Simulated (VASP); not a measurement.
# Se (Cmcm) in VASP: notebook, part 6 of 6

VASP 6.6.1. Earlier steps stand in the parts before.

## 91. Equation of state, PBE, 25.20 Å³/atom

File INCAR:

```
SYSTEM = Se
ADDGRID = .FALSE.
ALGO = Normal
EDIFF = 1E-6
ENCUT = 520
GGA = PE
ISIF = 2
ISMEAR = 0
LASPH = .TRUE.
LCHARG = .FALSE.
LREAL = .FALSE.
LWAVE = .FALSE.
NELM = 100
PREC = Low
SIGMA = 0.05
```

File KPOINTS:

```
k-points
0
G
  9 9 5
  0 0 0
```

File POSCAR:

```
Se
1.0
    1.3801849375     -3.9982019677      0.0000000000
    1.3801849375      3.9982019677      0.0000000000
    0.0000000000      0.0000000000      4.5668278966
Se
2
Direct
    0.0643446800      0.9356553200      0.2500000000
    0.9356553200      0.0643446800      0.7500000000
```

The run is started by

```sh
$ cat potpaw_PBE.64/Se/POTCAR > POTCAR
$ mpirun -np 1 vasp_std > vasp.out
```

Wall time 8.6 s (1 thread of Intel Xeon Platinum 8488C (Sapphire Rapids), shared host); peak memory 0.14 GiB.

The run converged, but some of its settings lie outside the range that counts as converged, so its numbers aren't taken as properties of the crystal.

Results:

```yaml
Free_energy: -6.6158 eV
Pressure: 3.7 GPa
Largest_force: 0.173 eV/Å
Band_gap_on_the_k_mesh: none (metal or under the smearing width)
```

## 92. Equation of state, PBE, 26.76 Å³/atom

INCAR is that of step 91.

KPOINTS is that of step 91.

File POSCAR:

```
Se
1.0
    1.4080749757     -4.0789954923      0.0000000000
    1.4080749757      4.0789954923      0.0000000000
    0.0000000000      0.0000000000      4.6591119094
Se
2
Direct
    0.0643446800      0.9356553200      0.2500000000
    0.9356553200      0.0643446800      0.7500000000
```

The run is started by

```sh
$ cat potpaw_PBE.64/Se/POTCAR > POTCAR
$ mpirun -np 1 vasp_std > vasp.out
```

Wall time 8.5 s (1 thread of Intel Xeon Platinum 8488C (Sapphire Rapids), shared host); peak memory 0.14 GiB.

The run converged, but some of its settings lie outside the range that counts as converged, so its numbers aren't taken as properties of the crystal.

Results:

```yaml
Free_energy: -6.6503 eV
Pressure: 0.1 GPa
Largest_force: 0.057 eV/Å
Band_gap_on_the_k_mesh: none (metal or under the smearing width)
```

## 93. Equation of state, PBE, 25.20 Å³/atom

Changes to INCAR since step 92:

```diff
@@ -13,3 +13,3 @@
 NELM = 100
-PREC = Low
+PREC = Normal
 SIGMA = 0.05
```

KPOINTS is that of step 92.

File POSCAR:

```
Se
1.0
    1.3801849375     -3.9982019677      0.0000000000
    1.3801849375      3.9982019677      0.0000000000
    0.0000000000      0.0000000000      4.5668278966
Se
2
Direct
    0.0643446800      0.9356553200      0.2500000000
    0.9356553200      0.0643446800      0.7500000000
```

Potentials or basis: VASP PAW PBE potentials, release 64 (Se).

The run is started by

```sh
$ cat potpaw_PBE.64/Se/POTCAR > POTCAR
$ mpirun -np 1 vasp_std > vasp.out
```

It took 9.4 s on 1 thread of Intel Xeon Platinum 8488C (Sapphire Rapids), shared host; peak memory 0.16 GiB.

These settings aren't checked as converged: the numbers below hold their error.

What came out:

* Free energy: -6.6156 eV
* Pressure: 3.7 GPa
* Largest force: 0.172 eV/Å
* Band gap on the k mesh: none (metal or under the smearing width)

## 94. Equation of state, PBE, 26.76 Å³/atom

INCAR is that of step 93.

KPOINTS is that of step 93.

File POSCAR:

```
Se
1.0
    1.4080749757     -4.0789954923      0.0000000000
    1.4080749757      4.0789954923      0.0000000000
    0.0000000000      0.0000000000      4.6591119094
Se
2
Direct
    0.0643446800      0.9356553200      0.2500000000
    0.9356553200      0.0643446800      0.7500000000
```

The run is started by

```sh
$ cat potpaw_PBE.64/Se/POTCAR > POTCAR
$ mpirun -np 1 vasp_std > vasp.out
```

Wall time 9.2 s (1 thread of Intel Xeon Platinum 8488C (Sapphire Rapids), shared host); peak memory 0.16 GiB.

These settings aren't checked as converged: the numbers below hold their error.

What came out:

```
Free energy            : -6.6503 eV
Pressure               : 0.1 GPa
Largest force          : 0.060 eV/Å
Band gap on the k mesh : none (metal or under the smearing width)
```

## 95. Equation of state, PBE, 25.20 Å³/atom

Changes to INCAR since step 94:

```diff
@@ -10,6 +10,6 @@
 LCHARG = .FALSE.
-LREAL = .FALSE.
+LREAL = Auto
 LWAVE = .FALSE.
 NELM = 100
-PREC = Normal
+PREC = Accurate
 SIGMA = 0.05
```

KPOINTS is that of step 94.

File POSCAR:

```
Se
1.0
    1.3801849375     -3.9982019677      0.0000000000
    1.3801849375      3.9982019677      0.0000000000
    0.0000000000      0.0000000000      4.5668278966
Se
2
Direct
    0.0643446800      0.9356553200      0.2500000000
    0.9356553200      0.0643446800      0.7500000000
```

The run is started by

```sh
$ cat potpaw_PBE.64/Se/POTCAR > POTCAR
$ mpirun -np 1 vasp_std > vasp.out
```

Wall time 26 s (1 thread of Intel Xeon Platinum 8488C (Sapphire Rapids), shared host); peak memory 0.18 GiB.

The run converged, but some of its settings lie outside the range that counts as converged, so its numbers aren't taken as properties of the crystal.

What came out:

```yaml
Free_energy: -6.6166 eV
Pressure: 3.7 GPa
Largest_force: 0.165 eV/Å
Band_gap_on_the_k_mesh: none (metal or under the smearing width)
```

## 96. Equation of state, PBE, 26.76 Å³/atom

INCAR is that of step 95.

KPOINTS is that of step 95.

File POSCAR:

```
Se
1.0
    1.4080749757     -4.0789954923      0.0000000000
    1.4080749757      4.0789954923      0.0000000000
    0.0000000000      0.0000000000      4.6591119094
Se
2
Direct
    0.0643446800      0.9356553200      0.2500000000
    0.9356553200      0.0643446800      0.7500000000
```

Potentials or basis: VASP PAW PBE potentials, release 64 (Se).

The run is started by

```sh
$ cat potpaw_PBE.64/Se/POTCAR > POTCAR
$ mpirun -np 1 vasp_std > vasp.out
```

Wall time 25 s (1 thread of Intel Xeon Platinum 8488C (Sapphire Rapids), shared host); peak memory 0.18 GiB.

These settings aren't checked as converged: the numbers below hold their error.

What came out:

```
Free energy            : -6.6512 eV
Pressure               : 0.1 GPa
Largest force          : 0.064 eV/Å
Band gap on the k mesh : none (metal or under the smearing width)
```

## 97. Equation of state, PBE, 25.20 Å³/atom

Changes to INCAR since step 96:

```diff
@@ -3,3 +3,3 @@
 ALGO = Normal
-EDIFF = 1E-6
+EDIFF = 1E-4
 ENCUT = 520
@@ -10,3 +10,3 @@
 LCHARG = .FALSE.
-LREAL = Auto
+LREAL = .FALSE.
 LWAVE = .FALSE.
```

KPOINTS is that of step 96.

File POSCAR:

```
Se
1.0
    1.3801849375     -3.9982019677      0.0000000000
    1.3801849375      3.9982019677      0.0000000000
    0.0000000000      0.0000000000      4.5668278966
Se
2
Direct
    0.0643446800      0.9356553200      0.2500000000
    0.9356553200      0.0643446800      0.7500000000
```

The run is started by

```sh
$ cat potpaw_PBE.64/Se/POTCAR > POTCAR
$ mpirun -np 1 vasp_std > vasp.out
```

Wall time 13 s (1 thread of Intel Xeon Platinum 8488C (Sapphire Rapids), shared host); peak memory 0.19 GiB.

The run converged, but some of its settings lie outside the range that counts as converged, so its numbers aren't taken as properties of the crystal.

Results:

| Quantity | Value |
| --- | --- |
| Free energy | -6.6156 eV |
| Pressure | 3.7 GPa |
| Largest force | 0.170 eV/Å |
| Band gap on the k mesh | none (metal or under the smearing width) |

## 98. Equation of state, PBE, 26.76 Å³/atom

INCAR is that of step 97.

KPOINTS is that of step 97.

File POSCAR:

```
Se
1.0
    1.4080749757     -4.0789954923      0.0000000000
    1.4080749757      4.0789954923      0.0000000000
    0.0000000000      0.0000000000      4.6591119094
Se
2
Direct
    0.0643446800      0.9356553200      0.2500000000
    0.9356553200      0.0643446800      0.7500000000
```

The run is started by

```sh
$ cat potpaw_PBE.64/Se/POTCAR > POTCAR
$ mpirun -np 1 vasp_std > vasp.out
```

Wall time 12 s (1 thread of Intel Xeon Platinum 8488C (Sapphire Rapids), shared host); peak memory 0.2 GiB.

These settings aren't checked as converged: the numbers below hold their error.

What came out:

```
Free energy            : -6.6503 eV
Pressure               : 0.1 GPa
Largest force          : 0.062 eV/Å
Band gap on the k mesh : none (metal or under the smearing width)
```

## 99. Equation of state, PBE, 25.20 Å³/atom

Changes to INCAR since step 98:

```diff
@@ -3,4 +3,4 @@
 ALGO = Normal
-EDIFF = 1E-4
-ENCUT = 520
+EDIFF = 1E-6
+ENCUT = 460
 GGA = PE
```

File KPOINTS:

```
k-points
0
G
  10 10 6
  0 0 0
```

File POSCAR:

```
Se
1.0
    1.3801849375     -3.9982019677      0.0000000000
    1.3801849375      3.9982019677      0.0000000000
    0.0000000000      0.0000000000      4.5668278966
Se
2
Direct
    0.0643446800      0.9356553200      0.2500000000
    0.9356553200      0.0643446800      0.7500000000
```

Potentials or basis: VASP PAW PBE potentials, release 64 (Se).

The run is started by

```sh
$ cat potpaw_PBE.64/Se/POTCAR > POTCAR
$ mpirun -np 1 vasp_std > vasp.out
```

It took 24 s on 1 thread of Intel Xeon Platinum 8488C (Sapphire Rapids), shared host; peak memory 0.2 GiB.

These settings aren't checked as converged: the numbers below hold their error.

Results:

* Free energy: -6.6807 eV
* Pressure: 3.5 GPa
* Largest force: 0.099 eV/Å
* Band gap on the k mesh: none (metal or under the smearing width)

## 100. Equation of state, PBE, 26.76 Å³/atom

INCAR is that of step 99.

KPOINTS is that of step 99.

File POSCAR:

```
Se
1.0
    1.4080749757     -4.0789954923      0.0000000000
    1.4080749757      4.0789954923      0.0000000000
    0.0000000000      0.0000000000      4.6591119094
Se
2
Direct
    0.0643446800      0.9356553200      0.2500000000
    0.9356553200      0.0643446800      0.7500000000
```

The run is started by

```sh
$ cat potpaw_PBE.64/Se/POTCAR > POTCAR
$ mpirun -np 1 vasp_std > vasp.out
```

Run time: 26 s. Hardware: 1 thread of Intel Xeon Platinum 8488C (Sapphire Rapids), shared host; peak memory 0.2 GiB.

The run converged, but some of its settings lie outside the range that counts as converged, so its numbers aren't taken as properties of the crystal.

Results:

- Free energy: -6.7121 eV
- Pressure: -0.1 GPa
- Largest force: 0.151 eV/Å
- Band gap on the k mesh: none (metal or under the smearing width)

## 101. Equation of state, PBE, 25.20 Å³/atom

Changes to INCAR since step 100:

```diff
@@ -4,3 +4,3 @@
 EDIFF = 1E-6
-ENCUT = 460
+ENCUT = 650
 GGA = PE
```

File KPOINTS:

```
k-points
0
G
  9 9 5
  0 0 0
```

File POSCAR:

```
Se
1.0
    1.3801849375     -3.9982019677      0.0000000000
    1.3801849375      3.9982019677      0.0000000000
    0.0000000000      0.0000000000      4.5668278966
Se
2
Direct
    0.0643446800      0.9356553200      0.2500000000
    0.9356553200      0.0643446800      0.7500000000
```

The run is started by

```sh
$ cat potpaw_PBE.64/Se/POTCAR > POTCAR
$ mpirun -np 1 vasp_std > vasp.out
```

It took 22 s on 1 thread of Intel Xeon Platinum 8488C (Sapphire Rapids), shared host; peak memory 0.23 GiB.

These settings aren't checked as converged: the numbers below hold their error.

Results:

| Item | Value |
| --- | --- |
| Free energy | -6.6157 eV |
| Pressure | 3.7 GPa |
| Largest force | 0.171 eV/Å |
| Band gap on the k mesh | none (metal or under the smearing width) |

## 102. Equation of state, PBE, 26.76 Å³/atom

INCAR is that of step 101.

KPOINTS is that of step 101.

File POSCAR:

```
Se
1.0
    1.4080749757     -4.0789954923      0.0000000000
    1.4080749757      4.0789954923      0.0000000000
    0.0000000000      0.0000000000      4.6591119094
Se
2
Direct
    0.0643446800      0.9356553200      0.2500000000
    0.9356553200      0.0643446800      0.7500000000
```

Potentials or basis: VASP PAW PBE potentials, release 64 (Se).

The run is started by

```sh
$ cat potpaw_PBE.64/Se/POTCAR > POTCAR
$ mpirun -np 1 vasp_std > vasp.out
```

Wall time 22 s (1 thread of Intel Xeon Platinum 8488C (Sapphire Rapids), shared host); peak memory 0.23 GiB.

The run converged, but some of its settings lie outside the range that counts as converged, so its numbers aren't taken as properties of the crystal.

Results:

| Quantity | Value |
| --- | --- |
| Free energy | -6.6504 eV |
| Pressure | 0.1 GPa |
| Largest force | 0.060 eV/Å |
| Band gap on the k mesh | none (metal or under the smearing width) |

## 103. Equation of state, PBE, 25.20 Å³/atom

Changes to INCAR since step 102:

```diff
@@ -4,3 +4,3 @@
 EDIFF = 1E-6
-ENCUT = 650
+ENCUT = 520
 GGA = PE
```

File KPOINTS:

```
k-points
0
G
  10 10 6
  0 0 0
```

File POSCAR:

```
Se
1.0
    1.3801849375     -3.9982019677      0.0000000000
    1.3801849375      3.9982019677      0.0000000000
    0.0000000000      0.0000000000      4.5668278966
Se
2
Direct
    0.0643446800      0.9356553200      0.2500000000
    0.9356553200      0.0643446800      0.7500000000
```

The run is started by

```sh
$ cat potpaw_PBE.64/Se/POTCAR > POTCAR
$ mpirun -np 1 vasp_std > vasp.out
```

Wall time 24 s (1 thread of Intel Xeon Platinum 8488C (Sapphire Rapids), shared host); peak memory 0.21 GiB.

The run converged, but some of its settings lie outside the range that counts as converged, so its numbers aren't taken as properties of the crystal.

What came out:

| Item | Value |
| --- | --- |
| Free energy | -6.6808 eV |
| Pressure | 3.5 GPa |
| Largest force | 0.099 eV/Å |
| Band gap on the k mesh | none (metal or under the smearing width) |

## 104. Equation of state, PBE, 26.76 Å³/atom

INCAR is that of step 103.

KPOINTS is that of step 103.

File POSCAR:

```
Se
1.0
    1.4080749757     -4.0789954923      0.0000000000
    1.4080749757      4.0789954923      0.0000000000
    0.0000000000      0.0000000000      4.6591119094
Se
2
Direct
    0.0643446800      0.9356553200      0.2500000000
    0.9356553200      0.0643446800      0.7500000000
```

The run is started by

```sh
$ cat potpaw_PBE.64/Se/POTCAR > POTCAR
$ mpirun -np 1 vasp_std > vasp.out
```

It took 24 s on 1 thread of Intel Xeon Platinum 8488C (Sapphire Rapids), shared host; peak memory 0.22 GiB.

These settings aren't checked as converged: the numbers below hold their error.

Results:

- Free energy: -6.7122 eV
- Pressure: -0.1 GPa
- Largest force: 0.151 eV/Å
- Band gap on the k mesh: none (metal or under the smearing width)

## 105. The reference run

An earlier run on the cell as given: functional PBE; potentials or basis VASP PAW PBE potentials, release 64 (Se); cutoff 520 eV; k mesh 10 × 10 × 6; occupations fermi-dirac, width 0.05 eV; no spin polarisation.

- Pressure: 1.6 GPa
- Largest force: 0.031 eV/Å
- Band gap on the k mesh: none (metal or under the smearing width)
